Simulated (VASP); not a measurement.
# YTlO2 (R-3m) in VASP: single point with PBEsol

Aim: the single point of YTlO2 with PBEsol.

Everything below comes from runs of VASP 6.6.1. Logs are shortened: lines on timing, memory, paths and dates and some standing lists are left out, and cuts for length are marked.

## Step 1: The cell of the first run

The structure is trigonal, space group R-3m (No. 166). Conventional cell: a = 3.512 Å, b = 3.512 Å, c = 19.502 Å, α = 90.00°, β = 90.00°, γ = 120.00°. Within 3.1 Å of Y (site symmetry -3m) lie 6 O at 2.32 Å. Tl (site symmetry -3m) has 6 O at 2.94 Å and 6 Tl at 3.51 Å and 6 Y at 3.83 Å within 3.9 Å. O (site symmetry 3m) has 3 Y at 2.32 Å and 3 Tl at 2.94 Å and 3 O at 3.03 Å within 3.1 Å.

## Step 2: Single point, PBEsol

The input, INCAR:

```
SYSTEM = YTlO2
PREC = Accurate ; ENCUT = 600
EDIFF = 1E-6 ; ISMEAR = 0
SIGMA = 0.01 ; LREAL = .FALSE.
LASPH = .TRUE. ; NELM = 120
ALGO = Normal ; ISIF = 2
LWAVE = .FALSE. ; LCHARG = .FALSE.
GGA = PS ; NBANDS = 26
GGA_COMPAT = .FALSE.
```

The input, KPOINTS:

```
Automatic mesh
0
G
  4 4 4
  0 0 0
```

The input, POSCAR:

```
YTlO2
1.0
    1.7562310000      1.0139600000      6.5005650000
   -1.7562310000      1.0139600000      6.5005650000
    0.0000000000     -2.0279210000      6.5005650000
Y Tl O
1 1 2
Direct
    0.5000000000      0.5000000000      0.5000000000
    0.0000000000      0.0000000000      0.0000000000
    0.7756830000      0.7756830000      0.7756830000
    0.2243170000      0.2243170000      0.2243170000
```

Potentials or basis: VASP PAW PBE potentials, release 64 (Y_sv, Tl_d, O).

On the command line:

```bash
$ cat potpaw_PBE.64/Y_sv/POTCAR potpaw_PBE.64/Tl_d/POTCAR potpaw_PBE.64/O/POTCAR > POTCAR
$ mpirun -np 1 vasp_std > vasp.out
```

OUTCAR:

```text
SYSTEM = YTlO2
   PREC = Accurate
   ENCUT = 600
   EDIFF = 1E-6
   ISMEAR = 0
   LREAL = .FALSE.
   LASPH = .TRUE.
   NELM = 120
   ISIF = 2
   GGA = PS

 ion  position               nearest neighbor table
   1  0.500  0.500  0.500-   4 2.32   3 2.32   4 2.32   4 2.32   3 2.32   3 2.32   2 3.83   2 3.83
                             2 3.83   2 3.83   2 3.83   2 3.83
   2  0.000  0.000  0.000-   3 2.94   3 2.94   4 2.94   4 2.94   3 2.94   4 2.94   1 3.83   1 3.83
                             1 3.83   1 3.83   1 3.83   1 3.83
   3  0.776  0.776  0.776-   1 2.32   1 2.32   1 2.32   2 2.94   2 2.94   2 2.94
   4  0.224  0.224  0.224-   1 2.32   1 2.32   1 2.32   2 2.94   2 2.94   2 2.94

  LATTYP: Found a trigonal (rhomboedric) cell.
 ALAT       =     6.8095379818
 COS(alpha) =     0.8669674303

  Lattice vectors:

 A1 = (   1.7562310000,   1.0139600000,   6.5005650000)
 A2 = (  -1.7562310000,   1.0139600000,   6.5005650000)
 A3 = (   0.0000000000,  -2.0279210000,   6.5005650000)

Analysis of symmetry for initial positions (statically):
=====================================================================
 Subroutine PRICEL returns:
 Original cell was already a primitive cell.

 Routine SETGRP: Setting up the symmetry group for a
 trigonal (rhombohedral) supercell.

 Subroutine GETGRP returns: Found 12 space group operations
 (whereof 12 operations were pure point group operations)
 out of a pool of 12 trial point group operations.

The static configuration has the point symmetry D_3d.

Analysis of symmetry for dynamics (positions and initial velocities):
=====================================================================
 Subroutine PRICEL returns:
 Original cell was already a primitive cell.

 Routine SETGRP: Setting up the symmetry group for a
 trigonal (rhombohedral) supercell.

 Subroutine GETGRP returns: Found 12 space group operations
 (whereof 12 operations were pure point group operations)
 out of a pool of 12 trial point group operations.

The dynamic configuration has the point symmetry D_3d.

 Subroutine INISYM returns: Found 12 space group operations
 (whereof 12 operations are pure point group operations),
 and found     1 'primitive' translations

----------------------------------------------------------------------------------------

                                     Primitive cell

  volume of cell :      69.4552

  direct lattice vectors                    reciprocal lattice vectors
     1.756231000  1.013960000  6.500565000     0.284700589  0.164371979  0.051277603
    -1.756231000  1.013960000  6.500565000    -0.284700589  0.164371979  0.051277603
     0.000000000 -2.027921000  6.500565000     0.000000000 -0.328743958  0.051277577

  length of vectors
     6.809537982  6.809537982  6.809538083     0.332719049  0.332719049  0.332719071

  position of ions in fractional coordinates (direct lattice)
     0.500000000  0.500000000  0.500000000
     0.000000000  0.000000000  0.000000000
     0.775683000  0.775683000  0.775683000
     0.224317000  0.224317000  0.224317000

  ion indices of the primitive-cell ions
   primitive index   ion index
                 1           1
                 2           2
                 3           3
                 4           4

----------------------------------------------------------------------------------------

 KPOINTS: Automatic mesh

Automatic generation of k-mesh.
 Grid dimensions read from file:
 generate k-points for:    4    4    4

 Generating k-lattice:

  Cartesian coordinates                     Fractional coordinates (reciprocal lattice)
     0.071175147  0.041092995  0.012819401     0.250000000 -0.000000000  0.000000000
    -0.071175147  0.041092995  0.012819401    -0.000000000  0.250000000  0.000000000
     0.000000000 -0.082185990  0.012819394     0.000000000  0.000000000  0.250000000

  Length of vectors
     0.083179762  0.083179762  0.083179768

  Shift w.r.t. Gamma in fractional coordinates (k-lattice)
     0.000000000  0.000000000  0.000000000

 Subroutine IBZKPT returns following result:
 ===========================================

 Found     13 irreducible k-points:

 Following reciprocal coordinates:
            Coordinates               Weight
  0.000000  0.000000  0.000000      1.000000
  0.250000  0.000000  0.000000      6.000000
  0.500000  0.000000  0.000000      3.000000
  0.250000  0.250000  0.000000      6.000000
  0.500000  0.250000  0.000000     12.000000
 -0.250000  0.250000  0.000000      6.000000
  0.500000  0.500000  0.000000      3.000000
  0.250000  0.250000  0.250000      2.000000
  0.500000  0.250000  0.250000      6.000000
 -0.250000  0.250000  0.250000      6.000000
  0.500000  0.500000  0.250000      6.000000
 -0.250000  0.500000  0.250000      6.000000
  0.500000  0.500000  0.500000      1.000000
   k-points           NKPTS =     13   k-points in BZ     NKDIM =     13   number of bands    NBANDS=     26
   number of dos      NEDOS =    301   number of ions     NIONS =      4
   total plane-waves  NPLWV = 157464
   dimension x,y,z NGX =    54 NGY =   54 NGZ =   54
   dimension x,y,z NGXF=   108 NGYF=  108 NGZF=  108
   ions per type =               1   1   2
   NGX,Y,Z   is equivalent  to a cutoff of  13.18, 13.18, 13.18 a.u.
   NGXF,Y,Z  is equivalent  to a cutoff of  26.37, 26.37, 26.37 a.u.
 SYSTEM =  YTlO2
   PREC   = accura    normal or accurate (medium, high low for compatibility)
   ISTART =      0    job   : 0-new  1-cont  2-samecut
   ICHARG =      2    charge: 1-file 2-atom 10-const
   ISPIN  =      1    spin polarized calculation?
   LNONCOLLINEAR =      F non collinear calculations
   LSORBIT =      F    spin-orbit coupling
   LASPH  =      T    aspherical Exc in radial PAW
   ENCUT  =  600.0 eV  44.10 Ry    6.64 a.u.  13.60 13.60 13.60*2*pi/ulx,y,z
   NELM   =    120;   NELMIN=  2; NELMDL= -5     # of ELM steps
   EDIFF  = 0.1E-05   stopping-criterion for ELM
   LREAL  =      F    real-space projection
   EDIFFG = 0.1E-04   stopping-criterion for IOM
   NSW    =      0    number of steps for IOM
   IBRION =     -1    ionic relax: 0-MD 1-quasi-New 2-CG
   NFREE  =      0    steps in history (QN), initial steepest desc. (CG)
   ISIF   =      2    stress and relaxation
   ISYM   =      2    0-nonsym 1-usesym 2-fastsym
   POTIM  = 0.5000    time-step for ionic-motion
   TEBEG  =    0.0;   TEEND  =   0.0 temperature during run
   PSTRESS=    0.0 pullay stress
   NELECT =      36.0000    total number of electrons
   NUPDOWN=      -1.0000    fix difference up-down
   EMIN   =  10.00;   EMAX   =-10.00  energy-range for DOS
   EFERMI =   0.00;   METHOD = LEGACY
   ISMEAR =     0;   SIGMA  =   0.01  broadening in eV -4-tet -1-fermi 0-gaus
   EFERMI_NEDOS =   21; number of points for ismear=-14 and -15
   IALGO  =     38    algorithm
   IMIX   =      4    mixing-type and parameters
     AMIX     =   0.40;   BMIX     =  1.00
     AMIX_MAG =   1.60;   BMIX_MAG =  1.00
  volume/ion in A,a.u.               =      17.36       117.18
  Fermi-wavevector in a.u.,A,eV,Ry     =   1.315045  2.485075 23.529152  1.729344
  Thomas-Fermi vector in A             =   2.445255
   LORBIT       =      0    0 simple, 1 ext, 2 COOP (PROOUT), +10 PAW based schemes
   GGA     = PS    functional components
   LHFCALC =     F    Hartree Fock is set to
   AEXX    =    0.0000 exact exchange contribution
   IVDW    =     0    specifies the selected vdW correction
   LEPSILON=     F    determine dielectric tensor
   LRPA    =     F    only Hartree local field effects (RPA)
 non-spin polarized calculation
 Gauss-broadening in eV      SIGMA  =   0.01
  energy-cutoff  :      600.00
  volume of cell :       69.46
 maximum number of plane-waves:      2329
   NGX = 27   NGY = 27   NGZ = 27

 number of electron      36.0000002 magnetization

 Free energy of the ion-electron system (eV)
  ---------------------------------------------------
  ext. energy  EPLUGINS =         0.00000000
  ---------------------------------------------------
  free energy    TOTEN  =       -29.45290607 eV

  energy without entropy =      -29.45290607  energy(sigma->0) =      -29.45290607

 E-fermi :   3.4476     XC(G=0): -10.5873

 val. band max:        3.3829079457   @ k =   0.5000   0.5000   0.5000
 cond. band min:       4.8418151120   @ k =   0.5000   0.5000   0.0000
 fundamental gap:      1.4589071663
 Fermi energy:         3.4476016860

 k-point     1 :       0.0000    0.0000    0.0000
  band No.  band energies     occupation
      1     -36.8546      2.00000
      2     -17.3839      2.00000
      3     -16.6175      2.00000
      4     -16.6175      2.00000
      5     -12.9216      2.00000
      6     -11.7680      2.00000
[... 18 lines left out ...]
     25      12.4310      0.00000
     26      13.4028      0.00000

 k-point     2 :       0.2500    0.0000    0.0000
  band No.  band energies     occupation
      1     -36.8173      2.00000
      2     -17.2949      2.00000
      3     -17.1485      2.00000
      4     -16.6993      2.00000
      5     -12.3751      2.00000
      6     -12.0039      2.00000
[... 18 lines left out ...]
     25      11.8104      0.00000
     26      12.7977      0.00000

 k-point     3 :       0.5000    0.0000    0.0000
  band No.  band energies     occupation
      1     -36.7797      2.00000
      2     -17.7621      2.00000
      3     -16.9572      2.00000
      4     -16.7791      2.00000
      5     -12.6549      2.00000
      6     -11.5629      2.00000
[... 253 lines left out ...]
 k-point    12 :      -0.2500    0.5000    0.2500
  band No.  band energies     occupation
      1     -36.7798      2.00000
      2     -17.5385      2.00000
      3     -17.1074      2.00000
      4     -16.9340      2.00000
      5     -12.2592      2.00000
      6     -11.8861      2.00000
[... 18 lines left out ...]
     25      12.2752      0.00000
     26      12.8958      0.00000

 k-point    13 :       0.5000    0.5000    0.5000
  band No.  band energies     occupation
      1     -36.8545      2.00000
      2     -17.3886      2.00000
      3     -16.6175      2.00000
      4     -16.6175      2.00000
      5     -12.8763      2.00000
      6     -11.8152      2.00000
[... 18 lines left out ...]
     25      12.0238      0.00000
     26      13.7712      0.00000

------------------------ aborting loop because EDIFF is reached ----------------------------------------

  FORCE on cell =-STRESS in cart. coord.  units (eV):
  Direction    XX          YY          ZZ          XY          YZ          ZX
  --------------------------------------------------------------------------------------
  -------------------------------------------------------------------------------------
  Total       -2.3268120     -2.3268115     -2.0696856      0.0000000      0.0000001     -0.0000000
  in kB      -53.6743643    -53.6743530    -47.7430319      0.0000000      0.0000024     -0.0000000
  external PRESSURE =     -51.6972497 kB  Pullay stress =       0.0000000 kB

 VOLUME and BASIS-vectors are now :
 -----------------------------------------------------------------------------
  energy-cutoff  :      600.00
  volume of cell :       69.46
      direct lattice vectors                 reciprocal lattice vectors
     1.756231000  1.013960000  6.500565000     0.284700589  0.164371979  0.051277603
    -1.756231000  1.013960000  6.500565000    -0.284700589  0.164371979  0.051277603
     0.000000000 -2.027921000  6.500565000     0.000000000 -0.328743958  0.051277577

 POSITION                                       TOTAL-FORCE (eV/Angst)
 -----------------------------------------------------------------------------------
      0.00000     -0.00000      9.75085         0.000000      0.000000      0.000000
      0.00000      0.00000      0.00000         0.000000      0.000000     -0.000000
      0.00000     -0.00000     15.12713         0.000000     -0.000000      0.266228
      0.00000     -0.00000      4.37456         0.000000      0.000000     -0.266228
 -----------------------------------------------------------------------------------
    total drift:                               -0.000000     -0.000000      0.000000

  FREE ENERGIE OF THE ION-ELECTRON SYSTEM (eV)
  ---------------------------------------------------
  free  energy   TOTEN  =       -29.4529060704 eV

  energy  without entropy=      -29.4529060704  energy(sigma->0) =      -29.45290607
```

Run time: 2.4 min. Hardware: 1 thread of Intel Xeon Platinum 8259CL at 2.50GHz (Skylake/Cascade Lake), shared host; peak memory 0.43 GiB.

Results:

* Free energy: -29.4529 eV
* Pressure: -5.2 GPa
* Largest force: 0.266 eV/Å
* Band gap on the k mesh: 1.46 eV (least direct gap 1.68 eV)

Forces on the atoms (eV/Å):
```
Y    0.000  0.000  0.000
Tl   0.000  0.000  0.000
O    0.000  0.000  0.266
O    0.000  0.000 -0.266
```

Stress tensor (GPa, compression positive):
```
-5.37  0.00  0.00
 0.00 -5.37  0.00
 0.00  0.00 -4.77
```

Levels at points of the mesh, in eV from the valence-band top:
| k point | band 14 | band 15 | band 16 | band 17 | band 18 | band 19 | band 20 | band 21 | band 22 | band 23 |
| --- | --- | --- | --- | --- | --- | --- | --- | --- | --- | --- |
| (0.00, 0.00, 0.00) | -2.55 | -1.88 | -1.87 | -0.82 | -0.82 | 4.08 | 5.44 | 5.44 | 5.70 | 7.19 |
| (0.50, 0.00, 0.00) | -2.57 | -2.19 | -1.56 | -1.09 | -0.09 | 1.59 | 4.36 | 5.20 | 6.80 | 7.57 |
| (0.50, 0.50, 0.00) | -2.07 | -1.61 | -1.61 | -1.48 | -1.23 | 1.46 | 4.20 | 5.74 | 6.14 | 7.16 |
| (0.50, 0.50, 0.50) | -2.58 | -2.58 | -0.76 | -0.76 | 0.00 | 2.44 | 5.38 | 5.38 | 6.29 | 8.47 |

Caveat: the k points lie up to 0.52 Å⁻¹ apart; the PAW data sets were made with another functional, which shifts forces and pressure a little; spin-orbit coupling is left out, which moves the levels of the heavy elements. A k mesh can miss the band edges.
